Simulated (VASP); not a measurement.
# MnAl6 (Cmcm) in VASP: a series of runs

MnAl6 is run at these levels: PBEsol; tasks: relaxation of cell and atoms, relaxation of shape and atoms at fixed volume.

Program: VASP 6.6.1. These are calculated values, not measurements. Logs are shortened: lines on timing, memory, paths and dates and some standing lists are left out, and cuts for length are marked.

**1. The cell of the first run**

The structure is orthorhombic, space group Cmcm (No. 63). The conventional cell has a = 7.463 Å, b = 6.384 Å, c = 8.757 Å, α = 90.00°, β = 90.00°, γ = 90.00°. Within 3.2 Å of Mn (site symmetry m2m) lie 10 Al at 2.41 to 2.60 Å. Al (site symmetry m) has 2 Mn at 2.51 to 2.60 Å and 13 Al at 2.74 to 3.39 Å within 3.4 Å. Within 3.4 Å of Al (site symmetry 2) lie 2 Mn at 2.56 Å and 11 Al at 2.59 to 3.39 Å. Within 3.2 Å of Al (site symmetry m) lie 1 Mn at 2.41 Å and 10 Al at 2.52 to 2.95 Å.

**2. Relaxation of cell and atoms, PBEsol**

Input file INCAR:

```
PREC     = Accurate       # precision mode
ENCUT    = 600            # plane-wave cutoff, eV
EDIFF    = 1E-6           # SCF threshold, eV
ISMEAR   = 0              # smearing method
SIGMA    = 0.1            # smearing width, eV
LREAL    = F              # projectors in reciprocal space
LASPH    = T              # aspherical terms in the spheres
NELM     = 100            # most SCF steps
ALGO     = Fast           # electronic algorithm
ISIF     = 3              # what is computed and relaxed
LWAVE    = F              # write WAVECAR
LCHARG   = F              # write CHGCAR
GGA      = PS             # functional
IBRION   = 2              # ionic algorithm
NSW      = 100            # ionic steps
EDIFFG   = -0.005         # ionic threshold
```

Input file KPOINTS:

```
Automatic mesh
0
Gamma
  8 8 4
```

Input file POSCAR:

```
MnAl6
1.0
    3.7313773884     -3.1920474463      0.0000000000
    3.7313773884      3.1920474463      0.0000000000
    0.0000000000      0.0000000000      8.7573379200
Mn Al
2 12
Direct
    0.4585162400      0.5414837600      0.7500000000
    0.5414837600      0.4585162400      0.2500000000
    0.6037007300      0.0292023000      0.7500000000
    0.3962992700      0.9707977000      0.2500000000
    0.3267862200      0.3267862200      0.0000000000
    0.6732137800      0.6732137800      0.5000000000
    0.6732137800      0.6732137800      0.0000000000
    0.3267862200      0.3267862200      0.5000000000
    0.8581722200      0.1418277800      0.1004401300
    0.1418277800      0.8581722200      0.6004401300
    0.8581722200      0.1418277800      0.3995598700
    0.1418277800      0.8581722200      0.8995598700
    0.0292023000      0.6037007300      0.2500000000
    0.9707977000      0.3962992700      0.7500000000
```

Potentials or basis: VASP PAW PBE potentials, release 64 (Mn_pv, Al).

Run with:

```console
> cat potpaw_PBE.64/Mn_pv/POTCAR potpaw_PBE.64/Al/POTCAR > POTCAR
> mpirun -np 1 vasp_std > vasp.out
```

OUTCAR:

```text
PREC = Accurate
   ENCUT = 600
   EDIFF = 1E-6
   ISMEAR = 0
   LREAL = F
   LASPH = T
   NELM = 100
   ISIF = 3
   GGA = PS
   IBRION = 2
   NSW = 100
   EDIFFG = -0.005

 ion  position               nearest neighbor table
   1  0.459  0.541  0.750-  10 2.41  12 2.41  14 2.51   3 2.51   8 2.56   5 2.56   6 2.56   7 2.56
                            14 2.60   3 2.60
   2  0.541  0.459  0.250-   9 2.41  11 2.41   4 2.51  13 2.51   8 2.56   5 2.56   6 2.56   7 2.56
                            13 2.60   4 2.60
   3  0.604  0.029  0.750-   1 2.51   1 2.60  14 2.74   7 2.79   6 2.79  12 2.86  10 2.86   8 2.86
                             5 2.86  12 2.95  10 2.95  14 3.34  14 3.34
   4  0.396  0.971  0.250-   2 2.51   2 2.60  13 2.74   5 2.79   8 2.79   9 2.86  11 2.86   7 2.86
                             6 2.86   9 2.95  11 2.95  13 3.34  13 3.34
   5  0.327  0.327  0.000-   1 2.56   2 2.56   7 2.59   9 2.75  12 2.75  12 2.77   9 2.77   4 2.79
                            14 2.79  13 2.86   3 2.86
   6  0.673  0.673  0.500-   1 2.56   2 2.56   8 2.59  10 2.75  11 2.75  11 2.77  10 2.77   3 2.79
                            13 2.79   4 2.86  14 2.86
   7  0.673  0.673  0.000-   1 2.56   2 2.56   5 2.59   9 2.75  12 2.75   9 2.77  12 2.77   3 2.79
                            13 2.79   4 2.86  14 2.86
   8  0.327  0.327  0.500-   1 2.56   2 2.56   6 2.59  10 2.75  11 2.75  10 2.77  11 2.77   4 2.79
                            14 2.79  13 2.86   3 2.86
   9  0.858  0.142  0.100-   2 2.41  12 2.52  11 2.62   5 2.75   7 2.75   7 2.77   5 2.77  13 2.86
                             4 2.86  13 2.95   4 2.95
  10  0.142  0.858  0.600-   1 2.41  11 2.52  12 2.62   6 2.75   8 2.75   6 2.77   8 2.77  14 2.86
                             3 2.86  14 2.95   3 2.95
  11  0.858  0.142  0.400-   2 2.41  10 2.52   9 2.62   6 2.75   8 2.75   6 2.77   8 2.77  13 2.86
                             4 2.86  13 2.95   4 2.95
  12  0.142  0.858  0.900-   1 2.41   9 2.52  10 2.62   5 2.75   7 2.75   7 2.77   5 2.77  14 2.86
                             3 2.86  14 2.95   3 2.95
  13  0.029  0.604  0.250-   2 2.51   2 2.60   4 2.74   6 2.79   7 2.79   9 2.86  11 2.86   5 2.86
                             8 2.86   9 2.95  11 2.95   4 3.34   4 3.34
  14  0.971  0.396  0.750-   1 2.51   1 2.60   3 2.74   8 2.79   5 2.79  12 2.86  10 2.86   6 2.86
                             7 2.86  12 2.95  10 2.95   3 3.34   3 3.34

  LATTYP: Found a base centered orthorhombic cell.
 ALAT       =     6.3840948926
 B/A-ratio  =     1.1689605030
 C/A-ratio  =     1.3717430689

  Lattice vectors:

 A1 = (  -3.7313773884,  -3.1920474463,   0.0000000000)
 A2 = (   3.7313773884,  -3.1920474463,   0.0000000000)
 A3 = (   0.0000000000,   0.0000000000,   8.7573379200)

Analysis of symmetry for initial positions (statically):
=====================================================================
 Subroutine PRICEL returns:
 Original cell was already a primitive cell.

 Routine SETGRP: Setting up the symmetry group for a
 base centered orthorhombic supercell.

 Subroutine GETGRP returns: Found  8 space group operations
[... 170 lines left out ...]
   AEXX    =    0.0000 exact exchange contribution
   IVDW    =     0    specifies the selected vdW correction
   LEPSILON=     F    determine dielectric tensor
   LRPA    =     F    only Hartree local field effects (RPA)
 conjugate gradient relaxation of ions
 non-spin polarized calculation
 RMM-DIIS sequential band-by-band and
 Gauss-broadening in eV      SIGMA  =   0.10
  energy-cutoff  :      600.00
  volume of cell :      208.61
 maximum number of plane-waves:      6986
   NGX = 19   NGY = 19   NGZ = 35

--------------------------------------- Ionic step        1  -------------------------------------------

 number of electron      62.0000021 magnetization

 Free energy of the ion-electron system (eV)
  ---------------------------------------------------
  ext. energy  EPLUGINS =         0.00000000
  ---------------------------------------------------
  free energy    TOTEN  =       -70.94185234 eV

  energy without entropy =      -70.92508793  energy(sigma->0) =      -70.93347014

------------------------ aborting loop because EDIFF is reached ----------------------------------------

  FORCE on cell =-STRESS in cart. coord.  units (eV):
  Direction    XX          YY          ZZ          XY          YZ          ZX
  --------------------------------------------------------------------------------------
  -------------------------------------------------------------------------------------
  Total        1.3852174      1.3786389      0.6339727      0.0000000      0.0000000      0.0000000
  in kB       10.6386837     10.5881603      4.8690083      0.0000000      0.0000000      0.0000000
  external PRESSURE =       8.6986174 kB  Pullay stress =       0.0000000 kB
[... 125 lines left out ...]
  FREE ENERGIE OF THE ION-ELECTRON SYSTEM (eV)
  ---------------------------------------------------
  free  energy   TOTEN  =       -70.9474479592 eV

  energy  without entropy=      -70.9305736958  energy(sigma->0) =      -70.93901083

[... ionic steps 4 to 10 ...]

--------------------------------------- Ionic step       11  -------------------------------------------

 number of electron      62.0000034 magnetization

------------------------ aborting loop because EDIFF is reached ----------------------------------------
[... 91 lines left out ...]
--------------------------------------- Ionic step       13  -------------------------------------------

 number of electron      62.0000034 magnetization

 Free energy of the ion-electron system (eV)
  ---------------------------------------------------
  ext. energy  EPLUGINS =         0.00000000
  ---------------------------------------------------
  free energy    TOTEN  =       -70.94866021 eV

  energy without entropy =      -70.93183562  energy(sigma->0) =      -70.94024791

 E-fermi :   8.3908     XC(G=0): -10.7850

 val. band max:        8.3653077262   @ k =   0.5000   0.5000   0.2500
 cond. band min:       8.3972488341   @ k =  -0.2500   0.2500   0.0000
 fundamental gap:      0.0319411078
 Fermi energy:         8.3907742835

 k-point     1 :       0.0000    0.0000    0.0000
  band No.  band energies     occupation
      1     -38.8104      2.00000
      2     -38.8103      2.00000
      3     -38.7781      2.00000
      4     -38.7780      2.00000
      5     -38.7741      2.00000
      6     -38.7735      2.00000
[... 997 lines left out ...]
     38      10.2484      0.00000
     39      10.4491      0.00000

 [... further k-points ...]
[... 5 lines left out ...]
  --------------------------------------------------------------------------------------
  -------------------------------------------------------------------------------------
  Total        0.0039933      0.0128322      0.0000854      0.0000000     -0.0000000      0.0000000
  in kB        0.0304284      0.0977793      0.0006507      0.0000000     -0.0000000      0.0000000
  external PRESSURE =       0.0429528 kB  Pullay stress =       0.0000000 kB
[... 29 lines left out ...]
  FREE ENERGIE OF THE ION-ELECTRON SYSTEM (eV)
  ---------------------------------------------------
  free  energy   TOTEN  =       -70.9486602129 eV

  energy  without entropy=      -70.9318356152  energy(sigma->0) =      -70.94024791

 reached required accuracy - stopping structural energy minimisation
```

OSZICAR:

```text
N       E                     dE             d eps       ncg     rms          rms(c)
DAV:   1     0.375298332766E+03    0.37530E+03   -0.30541E+04  5554   0.161E+03
DAV:   2    -0.411890181677E+02   -0.41649E+03   -0.40061E+03  4988   0.337E+02
DAV:   3    -0.743714614119E+02   -0.33182E+02   -0.31570E+02  6424   0.867E+01
[... 117 lines left out ...]
       N       E                     dE             d eps       ncg     rms          rms(c)
DAV:   1    -0.709486088406E+02    0.32074E-04   -0.43451E-03  6840   0.117E+00    0.305E-02
RMM:   2    -0.709487216693E+02   -0.11283E-03   -0.76140E-04  5644   0.158E-01    0.833E-02
RMM:   3    -0.709486600523E+02    0.61617E-04   -0.20804E-04  5038   0.990E-02    0.979E-03
RMM:   4    -0.709486605317E+02   -0.47941E-06   -0.16135E-05  4712   0.205E-02    0.765E-03
RMM:   5    -0.709486602129E+02    0.31883E-06   -0.26851E-06  2944   0.923E-03
  13 F= -.70948660E+02 E0= -.70940248E+02  d E =-.191638E-04
```

CONTCAR:

```text
MnAl6
   1.00000000000000
     3.7447140736663407   -3.2070006006016194    0.0000000000000000
     3.7447140736663407    3.2070006006016194   -0.0000000000000000
     0.0000000000000000   -0.0000000000000000    8.7541837396533388
  Mn              Al
     2    12
Direct
     0.4574505097532532    0.5425494902467467    0.7500000000000000
     0.5425494902467467    0.4574505097532532    0.2500000000000000
[... 16 lines left out ...]
  0.00000000E+00  0.00000000E+00  0.00000000E+00
  0.00000000E+00  0.00000000E+00  0.00000000E+00
  0.00000000E+00  0.00000000E+00  0.00000000E+00
  0.00000000E+00  0.00000000E+00  0.00000000E+00
  0.00000000E+00  0.00000000E+00  0.00000000E+00
  0.00000000E+00  0.00000000E+00  0.00000000E+00
  0.00000000E+00  0.00000000E+00  0.00000000E+00
  0.00000000E+00  0.00000000E+00  0.00000000E+00
  0.00000000E+00  0.00000000E+00  0.00000000E+00
  0.00000000E+00  0.00000000E+00  0.00000000E+00
  0.00000000E+00  0.00000000E+00  0.00000000E+00
```

Wall time 2.2 h (1 thread of Oxide Virtual Turin-like, shared host); peak memory 0.64 GiB.

Results:

```yaml
Free_energy: -70.9487 eV
Relaxed_volume: 15.02 Å³/atom
Relaxed_cell: a = 4.930 Å, b = 4.930 Å, c = 8.754 Å, α = 90.00°, β = 90.00°, γ = 81.15°
Space_group_after_relaxing_to_0.1_Å: Cmcm (No. 63)
Energy_gained_by_relaxing: 0.5 meV/atom
Ionic_steps: 13
Pressure_after_relaxing: 0.0 GPa
Largest_force_after_relaxing: 0.005 eV/Å
Band_gap_on_the_k_mesh: zero (bands 31 and 32 overlap by 1.19 eV)
```

Forces on the atoms (eV/Å):
```
Mn   0.000 -0.003  0.000
Mn   0.000  0.003  0.000
Al  -0.002  0.004  0.000
Al   0.002 -0.004  0.000
Al   0.000  0.000  0.000
Al   0.000  0.000  0.000
Al   0.000  0.000  0.000
Al   0.000  0.000  0.000
Al   0.000 -0.001  0.001
Al   0.000  0.001  0.001
Al   0.000 -0.001 -0.001
Al   0.000  0.001 -0.001
Al  -0.002 -0.004  0.000
Al   0.002  0.004  0.000
```

Step by step:
```tsv
step	energy change (eV)	largest force (eV/Å)	pressure (GPa)	volume (Å³)
1	0.0000	0.0543	0.87	208.61
2	-0.0047	0.0513	-0.50	211.06
3	-0.0056	0.0436	-0.05	210.36
4	-0.0056	0.0439	-0.06	210.39
5	-0.0056	0.0444	-0.07	210.44
6	-0.0063	0.0291	-0.09	210.40
7	-0.0066	0.0265	-0.06	210.36
8	-0.0066	0.0282	-0.05	210.35
9	-0.0068	0.0081	0.03	210.18
10	-0.0068	0.0080	0.04	210.19
11	-0.0068	0.0076	-0.03	210.29
12	-0.0068	0.0076	-0.02	210.28
13	-0.0068	0.0047	0.00	210.26
```

Final structure:
```
CELL_PARAMETERS angstrom
3.74471 -3.20700 0.00000
3.74471 3.20700 0.00000
0.00000 0.00000 8.75418
ATOMIC_POSITIONS crystal
Mn 0.45745 0.54255 0.75000
Mn 0.54255 0.45745 0.25000
Al 0.60394 0.03079 0.75000
Al 0.39606 0.96921 0.25000
Al 0.32682 0.32682 0.00000
Al 0.67318 0.67318 0.50000
Al 0.67318 0.67318 0.00000
Al 0.32682 0.32682 0.50000
Al 0.85833 0.14167 0.10007
Al 0.14167 0.85833 0.60007
Al 0.85833 0.14167 0.39993
Al 0.14167 0.85833 0.89993
Al 0.03079 0.60394 0.25000
Al 0.96921 0.39606 0.75000
```

Levels at points of the mesh, in eV from the Fermi level:
| k point | band 29 | band 30 | band 31 | band 32 | band 33 | band 34 |
| --- | --- | --- | --- | --- | --- | --- |
| (0.00, 0.00, 0.00) | -0.84 | -0.82 | -0.46 | -0.03 | 0.49 | 0.88 |
| (0.50, 0.00, 0.00) | -0.87 | -0.75 | -0.22 | 0.19 | 0.49 | 0.50 |
| (0.50, 0.50, 0.00) | -0.46 | -0.30 | 0.06 | 0.25 | 0.26 | 1.10 |
| (0.00, 0.00, 0.50) | -0.74 | -0.74 | -0.59 | -0.59 | 0.91 | 0.91 |
| (0.50, 0.00, 0.50) | -0.59 | -0.59 | 0.42 | 0.42 | 1.06 | 1.06 |
| (0.50, 0.50, 0.50) | -0.39 | -0.39 | 0.02 | 0.02 | 3.07 | 3.07 |

Caveat: the PAW data sets were made with another functional, which shifts forces and pressure a little; the run has no spin polarisation.

**3. Relaxation of shape and atoms at fixed volume, PBEsol (13.21 Å³/atom)**

This run uses another cell than the first one, of 13.21 Å³/atom.

Input file INCAR:

```
SYSTEM = MnAl6
PREC = Accurate ; ENCUT = 600
EDIFF = 1E-6 ; ISMEAR = 0
SIGMA = 0.1 ; LREAL = .FALSE.
LASPH = .TRUE. ; NELM = 100
ALGO = Fast ; ISIF = 4
LWAVE = .FALSE. ; LCHARG = .FALSE.
GGA = PS ; IBRION = 2
NSW = 50 ; EDIFFG = -0.01
```

Input file KPOINTS:

```
regular mesh
0
G
  8 8 4
  0 0 0
```

Input file POSCAR:

```
MnAl6
1.0
    3.5941054059     -3.0750823063      0.0000000000
    3.5941054059      3.0750823063      0.0000000000
    0.0000000000      0.0000000000      8.3672650438
Mn Al
2 12
Direct
    0.4620334122      0.5379665878      0.7500000000
    0.5379665878      0.4620334122      0.2500000000
    0.6101090524      0.0258915050      0.7500000000
    0.3898909476      0.9741084950      0.2500000000
    0.3252718027      0.3252718027      0.0000000000
    0.6747281973      0.6747281973      0.5000000000
    0.6747281973      0.6747281973      0.0000000000
    0.3252718027      0.3252718027      0.5000000000
    0.8558366156      0.1441633844      0.0984442114
    0.1441633844      0.8558366156      0.5984442114
    0.8558366156      0.1441633844      0.4015557886
    0.1441633844      0.8558366156      0.9015557886
    0.0258915050      0.6101090524      0.2500000000
    0.9741084950      0.3898909476      0.7500000000
```

Potentials or basis: VASP PAW PBE potentials, release 64 (Mn_pv, Al).

Run with:

```console
> cat potpaw_PBE.64/Mn_pv/POTCAR potpaw_PBE.64/Al/POTCAR > POTCAR
> mpirun -np 1 vasp_std > vasp.out
```

Run time: 54 min. Hardware: 1 thread of Oxide Virtual Turin-like, shared host; peak memory 0.6 GiB.

The run converged. Its results:

```
Free energy                  : -69.6499 eV
Energy gained by relaxing    : 0.2 meV/atom
Ionic steps                  : 6
Pressure after relaxing      : 18.3 GPa
Largest force after relaxing : 0.007 eV/Å
Band gap on the k mesh       : zero (bands 31 and 32 overlap by 1.27 eV)
```

Forces in eV/Å, atoms in the order of the input:
```
Mn   0.000  0.002  0.000
Mn   0.000 -0.002  0.000
Al   0.003 -0.002  0.000
Al  -0.003  0.002  0.000
Al   0.007  0.000  0.000
Al  -0.007  0.000  0.000
Al  -0.007  0.000  0.000
Al   0.007  0.000  0.000
Al   0.000 -0.002 -0.004
Al   0.000  0.002 -0.004
Al   0.000 -0.002  0.004
Al   0.000  0.002  0.004
Al   0.003  0.002  0.000
Al  -0.003 -0.002  0.000
```

The path:
| step | energy change (eV) | largest force (eV/Å) | pressure (GPa) | volume (Å³) |
| --- | --- | --- | --- | --- |
| 1 | 0.0000 | 0.0896 | 18.58 | 184.95 |
| 2 | -0.0014 | 0.0646 | 18.38 | 184.95 |
| 3 | -0.0014 | 0.0513 | 18.36 | 184.95 |
| 4 | -0.0020 | 0.0354 | 18.35 | 184.95 |
| 5 | -0.0026 | 0.0371 | 18.32 | 184.95 |
| 6 | -0.0029 | 0.0068 | 18.31 | 184.95 |

Final structure:
```cif
data_structure
_symmetry_space_group_name_H-M 'P 1'
_symmetry_Int_Tables_number 1
_cell_length_a 4.7327
_cell_length_b 4.7327
_cell_length_c 8.3591
_cell_angle_alpha 90.000
_cell_angle_beta 90.000
_cell_angle_gamma 81.056
_cell_volume 184.95
loop_
_atom_site_label
_atom_site_type_symbol
_atom_site_fract_x
_atom_site_fract_y
_atom_site_fract_z
_atom_site_occupancy
Mn1 Mn 0.46372 0.53628 0.75000 1
Mn2 Mn 0.53628 0.46372 0.25000 1
Al1 Al 0.61211 0.02429 0.75000 1
Al2 Al 0.38789 0.97571 0.25000 1
Al3 Al 0.32469 0.32469 0.00000 1
Al4 Al 0.67531 0.67531 0.50000 1
Al5 Al 0.67531 0.67531 0.00000 1
Al6 Al 0.32469 0.32469 0.50000 1
Al7 Al 0.85478 0.14522 0.09777 1
Al8 Al 0.14522 0.85478 0.59777 1
Al9 Al 0.85478 0.14522 0.40223 1
Al10 Al 0.14522 0.85478 0.90223 1
Al11 Al 0.02429 0.61211 0.25000 1
Al12 Al 0.97571 0.38789 0.75000 1
```

Levels at points of the mesh, in eV from the Fermi level:
| k point | band 27 | band 28 | band 29 | band 30 | band 31 | band 32 | band 33 | band 34 | band 35 | band 36 |
| --- | --- | --- | --- | --- | --- | --- | --- | --- | --- | --- |
| (0.00, 0.00, 0.00) | -1.48 | -1.35 | -0.92 | -0.85 | -0.55 | -0.04 | 0.63 | 0.98 | 1.33 | 1.65 |
| (0.50, 0.00, 0.00) | -1.57 | -1.01 | -0.95 | -0.78 | -0.31 | 0.19 | 0.54 | 0.62 | 0.95 | 1.84 |
| (0.50, 0.50, 0.00) | -0.58 | -0.50 | -0.38 | -0.17 | 0.12 | 0.25 | 0.40 | 1.28 | 2.25 | 2.66 |
| (0.00, 0.00, 0.50) | -1.35 | -1.35 | -0.84 | -0.84 | -0.54 | -0.54 | 1.13 | 1.13 | 1.25 | 1.25 |
| (0.50, 0.00, 0.50) | -1.06 | -1.06 | -0.62 | -0.62 | 0.44 | 0.44 | 1.21 | 1.21 | 1.51 | 1.51 |
| (0.50, 0.50, 0.50) | -0.54 | -0.54 | -0.45 | -0.45 | 0.07 | 0.07 | 3.25 | 3.25 | 3.41 | 3.41 |

Caveat: the PAW data sets were made with another functional, which shifts forces and pressure a little; the run has no spin polarisation. Spin polarisation is off, so any magnetic state and its effect on volume and gap are missing.

The gap in the log of VASP goes by the Fermi energy; the results here count the filled bands.